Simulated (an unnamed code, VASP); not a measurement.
# AlN: VASP beside the unnamed code

Wanted: the spread between two codes on one cell, functional and k mesh. The structure shown comes from an earlier run, which isn't shown and may have moved the atoms alone.

Program: the unnamed code. Level of theory: plane waves, with VASP 6.6.1 beside it; LDA. Results are calculated unless marked as measured.

## 1. The structure

Symmetry: P6_3mc, No. 186, hexagonal system. The conventional cell has a = 3.071 Å, b = 3.071 Å, c = 4.912 Å, α = 90.00°, β = 90.00°, γ = 120.00°. Nearest to Al lie 4 N at 1.87 to 1.88 Å. Nearest to N lie 4 Al at 1.87 to 1.88 Å. Farther neighbours and most contacts between anions are not listed.

## 2. The unnamed code: elastic constants, LDA

Unnamed-code runs on norm-conserving files, of PseudoDojo where its log says so.

Elastic constants are differences of stresses under small strains, so they test the stress and the mesh.

File input.yaml:

```yaml
crystal:
  lattice:
    - [3.0713717613, 0.0, 0.0]
    - [-1.5356858807, 2.6598859698, 0.0]
    - [0.0, 0.0, 4.9122588384]
  atoms:
    - { symbol: Al, position: [0.3333333333, 0.6666666667, -0.0010948786] }
    - { symbol: Al, position: [0.6666666667, 0.3333333333, 0.4989051214] }
    - { symbol: "N", position: [0.3333333333, 0.6666666667, 0.3810948786] }
    - { symbol: "N", position: [0.6666666667, 0.3333333333, 0.8810948786] }
kpoints:
  mp_grid: { grid: [9, 9, 4] }
hamiltonian:
  xc: lda
  pseudopotentials: { kind: nc, accuracy: standard }
scf:
  occupations: { method: fixed }
output:
  forces: true
  stress: true
  eigenvalues: true
basis:
  ecutwfc: 1387.781
elastic:
  mode: relaxed_ion
```

Command:

```sh
$ dft run input.yaml --threads 4 --pin off --max-ram 16384MiB --backend cpu --events-out ev --progress --plain --runs-dir out
```

Numbers of over 12 decimals in the logs are rounded to 6 here.

The log of the run:

```text
Engine: dft, x86_64-unknown-linux-gnu
Pseudopotentials: kind: nc
Pseudopotential: Al, nc, valence charge 3, recommended cutoff 598.650497 eV (normal), Al.nc.paw (PseudoDojo's, or run here from an input of PseudoDojo's; its table is named by hamiltonian.pseudopotentials.accuracy)
Pseudopotential: N, nc, valence charge 5, recommended cutoff 1142.878222 eV (normal), N.nc.paw (PseudoDojo's, or run here from an input of PseudoDojo's; its table is named by hamiltonian.pseudopotentials.accuracy)
Functional definition: SPW92
  exchange = slater_x
  correlation = pw_c
Crystal: 4 atoms, lattice volume = 40.131 Å³
Basis set: ecut = 1387.781 eV, 4697 PW (Γ)
Bands: 12, of which v1, the nominal top of the filled ones, is band 8 counted from 1 (7 counted from 0)
Symmetry: 12 space group operations
Space group: P63mc (ITA 186), of the structure as read, at distance tolerance 3.4e-5 Å
k-points: 36 of 324 (time reversal used)
Non-local potential: Al, projectors of the file, l = 0: 2, l = 1: 2, l = 2: 2
Non-local potential: N, projectors of the file, l = 0: 2, l = 1: 2
Initial density: superposition of atomic densities (chi_scale 0.1, normalization cell, long waves kept (reshape's long-wave potential 0.00 eV rms))
Initial wavefunctions: pseudopotential atomic-orbital guess
Functional: x = slater, c = lda
SCF iter   1: F=—  HF=-702.262685 eV  |F-HF|=—  |Δ(HF+E_count)|=         —  Δρ=1.52e-1  dr2=1.06e1  ethr=3.10e-3  ⟨swp⟩=5.1  Hψ=2479  notcnv=0  defer=70
preconditioner: auto → none  [insulator: Δε(μ)=6.050 eV  Ē_g=14.617 eV  n_scr=2 (ndim 8)  ℏωp=23.4 eV  f_vac=0.000  ε∞_Penn≈3.6]
SCF iter   2: F=—  HF=-699.398116 eV  |F-HF|=—  |Δ(HF+E_count)|=    2.86e0  Δρ=7.57e-2  dr2=1.34e0  ethr=3.10e-3  ⟨swp⟩=4.8  Hψ=1535  notcnv=0  defer=70
SCF iter   3: F=—  HF=-699.011278 eV  |F-HF|=—  |Δ(HF+E_count)|=   3.87e-1  Δρ=2.15e-2  dr2=9.26e-2  ethr=3.10e-3  ⟨swp⟩=2.3  Hψ=1033  notcnv=0  defer=72
SCF iter   4: F=—  HF=-698.988821 eV  |F-HF|=—  |Δ(HF+E_count)|=   2.25e-2  Δρ=1.21e-3  dr2=1.83e-4  ethr=5.79e-4  ⟨swp⟩=2.0  Hψ=508  notcnv=0  defer=72
SCF iter   5: F=—  HF=-698.988742 eV  |F-HF|=—  |Δ(HF+E_count)|=   7.83e-5  Δρ=1.54e-4  dr2=4.10e-6  ethr=1.15e-6  ⟨swp⟩=2.0  Hψ=725  notcnv=0  defer=72
SCF iter   6: F=—  HF=-698.988743 eV  |F-HF|=—  |Δ(HF+E_count)|=   2.92e-7  Δρ=1.36e-5  dr2=2.93e-8  ethr=2.56e-8  ⟨swp⟩=2.5  Hψ=650  notcnv=0  defer=36
SCF iter   7: F=—  HF=-698.988748 eV  |F-HF|=—  |Δ(HF+E_count)|=   5.69e-6  Δρ=1.35e-6  dr2=4.52e-10  ethr=1.83e-10  ⟨swp⟩=2.7  Hψ=720  notcnv=0  defer=2
SCF iter   8: F=—  HF=-698.988748 eV  |F-HF|=—  |Δ(HF+E_count)|=  1.19e-10  Δρ=2.34e-7  dr2=7.25e-12  ethr=2.83e-12  ⟨swp⟩=2.1  Hψ=703  notcnv=0  defer=2
SCF iter   9: F=—  HF=-698.988748 eV  |F-HF|=—  |Δ(HF+E_count)|=  1.02e-12  Δρ=4.02e-8  dr2=1.75e-13  ethr=4.53e-14 (applied; sched 1.00e-12)  ⟨swp⟩=2.6  Hψ=713  notcnv=0  defer=2
SCF iter  10: F=-698.988748 eV  HF=-698.988748 eV  |F-HF|=5.68e-13  |Δ(HF+E_count)|=  4.55e-13  Δρ=1.13e-9  dr2=1.54e-16  ethr=1.00e-12  ⟨swp⟩=6.4  Hψ=2466  notcnv=0
SCF 1 converged in 10 iterations: F = -698.988748 eV  dr2 = 1.54e-16
relax step   1: F+E_penalty+E_count = -698.98874829 eV  Δ(F+E_penalty+E_count) = +0.000e0 eV  max|allowed force component| = 4.672e-4 eV/Å  Δτ_max = 0.0000 Å  (10 SCF iters, accepted)
[...]
relax step   2: F+E_penalty+E_count = -698.98874829 eV  Δ(F+E_penalty+E_count) = -7.161e-9 eV  max|allowed force component| = 3.470e-4 eV/Å  Δτ_max = 0.0000 Å  (6 SCF iters, accepted)
[...]
relax step   2: F+E_penalty+E_count = -698.98850833 eV  Δ(F+E_penalty+E_count) = -3.458e-5 eV  max|allowed force component| = 2.520e-4 eV/Å  Δτ_max = 0.0007 Å  (8 SCF iters, accepted)
[...]
relax step   3: F+E_penalty+E_count = -698.98850834 eV  Δ(F+E_penalty+E_count) = -2.539e-9 eV  max|allowed force component| = 5.787e-5 eV/Å  Δτ_max = 0.0000 Å  (5 SCF iters, accepted)
[...]
relax step   4: F+E_penalty+E_count = -698.98850834 eV  Δ(F+E_penalty+E_count) = -1.891e-10 eV  max|allowed force component| = 6.247e-6 eV/Å  Δτ_max = 0.0000 Å  (5 SCF iters, accepted)
iter 1 solved again at ethr=1.00e-12 eV; its pass at ethr=3.10e-3 eV (dr2=2.01e-13 eV) is discarded
SCF iter   1: F=—  HF=-698.988508 eV  |F-HF|=—  |Δ(HF+E_count)|=         —  Δρ=7.37e-9  dr2=1.43e-14  ethr=1.00e-12  ⟨swp⟩=2.0  Hψ=6838  notcnv=0
SCF iter   2: F=-698.988508 eV  HF=-698.988508 eV  |F-HF|=3.41e-13  |Δ(HF+E_count)|=    0.00e0  Δρ=3.64e-9  dr2=2.62e-15  ethr=1.00e-12  ⟨swp⟩=4.7  Hψ=3892  notcnv=0
SCF 57 converged in 2 iterations: F = -698.988508 eV  dr2 = 2.62e-15
SCF converged after 8 iterations
Free energy (F): -698.988748 eV
Harris-Foulkes:  -698.988748 eV  (|F-HF|=1.14e-13)
Internal energy: -698.988748 eV  (E = F + TS)
E sigma→0 (E₀):  -698.988748 eV
Fermi energy:    7.265293 eV
--- Per-component energies (eV) ---
  E_band       = 31.370883
  E_kinetic    = 450.873284
  E_local      = -429.003531  (includes V_loc(G=0)·N_el)
  E_nonlocal   = -39.222890
  E_hartree    = 150.731236
  E_xc         = -232.593058
  E_vxc        = -252.738449  (∫ρ·V_xc dr)
  E_ewald      = -599.773788
  E_smearing   = -0.000000  (= −TS)
  E_closure    = 0.000000  (closes the sum)
  Σ components = -698.988748   (vs F -698.988748, Δ=0.00e0)
--- Forces (eV/Å), atoms counted from 1 ---
  atom   1  Al     0.00000000    -0.00000000    -0.00000002
  atom   2  Al    -0.00000000     0.00000000    -0.00000002
  atom   3  N     -0.00000000     0.00000000     0.00000003
  atom   4  N      0.00000000    -0.00000000     0.00000003
  max |Σ_I F_I| component: 1.73e-8 eV/Å
--- Stress (GPa, compression-positive) ---
        2.436687      -0.000000      -0.000000
       -0.000000       2.436687       0.000000
       -0.000000       0.000000       2.438534
  P = ⅓ Tr σ = 2.4373 GPa (24.373 kbar)
--- Band table (eV; the first three rows and the last of 36) ---
  k-point 0: bands = [... 4 lower, 6.3554, 7.0252, 7.0252, 7.2653, 11.8540, 14.1520, 18.0585, 18.5125]
  k-point 1: bands = [... 4 lower, 6.4485, 6.4485, 6.9221, 6.9221, 12.7712, 14.2903, 17.7118, 18.4802]
  k-point 2: bands = [... 4 lower, 6.6804, 6.6804, 6.6804, 6.6804, 14.0276, 14.0276, 17.7369, 17.7369]
  k-point 35: bands = [... 4 lower, 3.2001, 3.2001, 6.4461, 6.4461, 14.7036, 14.7036, 15.2201, 15.2201]
--- Elastic constants: 3 strain directions × 4 members + reference (group order 12) ---
  dense FFT box of the reference and of every strained cell: 40×40×60
  strains applied: 11, 33, 23; error gains: componentwise 1.00 (the most a stress slope's error grows in a printed constant), spectral 1.41 (1 for all six strains in a standard setting)
  reference relaxed by the batch: 3 steps; max|allowed force component| 4.67e-4 eV/Å at the deck's positions, 8.54e-8 at the last accepted step, 2.61e-8 by the solve of record
  largest displacement 1.7e-5 Å; the constants are those of the deck's cell at these positions:
  atoms:
    - { symbol: Al, position: [0.333333, 0.666667, -0.0010914] }
    - { symbol: Al, position: [0.666667, 0.333333, 0.498909] }
    - { symbol: N, position: [0.333333, 0.666667, 0.381091] }
    - { symbol: N, position: [0.666667, 0.333333, 0.881091] }
  C = ∂σ_k/∂η_j (tension-positive GPa; Voigt order 11 22 33 23 13 12):
       409.645    151.634    119.136      0.000     -0.000      0.000
       151.634    409.645    119.136      0.000     -0.000      0.000
       119.141    119.141    381.258      0.000     -0.000     -0.000
        -0.000      0.000     -0.000    118.643      0.000      0.000
         0.000     -0.000      0.000     -0.000    118.643     -0.000
        -0.000     -0.000     -0.000     -0.000      0.000    129.005
  reference stress σ⁰ (GPa):     -2.437     -2.437     -2.439     -0.000      0.000      0.000
  C* (energy form; C + prestress term) asymmetry max|C*_kj − C*_jk| = 2.887e-3 GPa — a small one proves nothing (zero by symmetry where the batch's group is 432, −43m or m−3m); a large one is finite-difference/SCF noise where every solve meets its electron count
  moduli (Voigt/Reuss/Hill, GPa): K = 220.04/219.07/219.55   G = 127.30/126.67/126.98   E = 319.38   ν = 0.258
  mechanically stable: yes (min eigenvalue of sym C = 118.64 GPa)
  strain η (Voigt 11):  stress-route row diagonal C_11 = 409.64 GPa, energy-path curvature d²(F+E_count+ΔE)/dδ²/Ω₀ = 409.65 GPa
    cells at ±δ against ±2δ: C11 409.65 and 409.67 GPa, apart by 0.00 % of the column's largest entry
         δ    σ_11 (GPa)             F (eV)   n_scf  n_hpsi   n_pw
    -4.000e-3      -4.0905        -698.9854820       2    9228   4724   relax 5 steps, max|allowed force component| 7.63e-6 eV/Å
    -2.000e-3      -3.2598        -698.9873217       2    9207   4740   relax 3 steps, max|allowed force component| 4.45e-5 eV/Å
     2.000e-3      -1.6212        -698.9897654       2    9155   4760   relax 3 steps, max|allowed force component| 4.83e-6 eV/Å
     4.000e-3      -0.8132        -698.9903751       2    9243   4774   relax 3 steps, max|allowed force component| 1.80e-5 eV/Å
  strain η (Voigt 33):  stress-route row diagonal C_33 = 381.26 GPa, energy-path curvature d²(F+E_count+ΔE)/dδ²/Ω₀ = 381.25 GPa
    cells at ±δ against ±2δ: C33 381.23 and 381.16 GPa, apart by 0.02 % of the column's largest entry
         δ    σ_33 (GPa)             F (eV)   n_scf  n_hpsi   n_pw
    -4.000e-3      -3.9606        -698.9855421       2    4412   4722   relax 3 steps, max|allowed force component| 1.32e-5 eV/Å
    -2.000e-3      -3.2004        -698.9873365       2    4426   4752   relax 3 steps, max|allowed force component| 4.04e-7 eV/Å
     2.000e-3      -1.6754        -698.9897795       2    4436   4755   relax 3 steps, max|allowed force component| 1.87e-6 eV/Å
     4.000e-3      -0.9113        -698.9904271       2    4402   4782   relax 3 steps, max|allowed force component| 9.43e-6 eV/Å
  strain η (Voigt 23):  stress-route row diagonal C_44 = 118.64 GPa, energy-path curvature d²(F+E_count+ΔE)/dδ²/Ω₀ = 119.86 GPa
    cells at ±δ against ±2δ: C44 118.64 and 118.64 GPa, apart by 0.00 % of the column's largest entry
         δ    σ_23 (GPa)             F (eV)   n_scf  n_hpsi   n_pw
    -4.000e-3      -0.4746        -698.9885083       2   11663   4751   relax 4 steps, max|allowed force component| 2.91e-5 eV/Å
    -2.000e-3      -0.2373        -698.9886884       2   11627   4754   relax 4 steps, max|allowed force component| 1.01e-6 eV/Å
     2.000e-3       0.2373        -698.9886884       2   11540   4754   relax 3 steps, max|allowed force component| 3.45e-5 eV/Å
     4.000e-3       0.4746        -698.9885083       2   11565   4751   relax 4 steps, max|allowed force component| 6.25e-6 eV/Å
```

It took 45 s on 4 threads of AMD EPYC 9R45 (Zen 5), shared host; peak memory 0.56 GiB.

(Continued in part 2 of 2.)

[Lines on the potential files, build, host, timing and source positions are cut from VASP's logs without a mark.]

[Logs are printed without paths, hosts, clocks, repeated set-up lines and the standing remarks that a program may print on its own settings, such as how far it seeks lower states.]

[Hosts, paths, dates, database ids (printed as entryN), source tags and the programs' standing remarks are cut or masked in the printed files.]

[VASP runs that did not converge can be left out without a line of their own.]
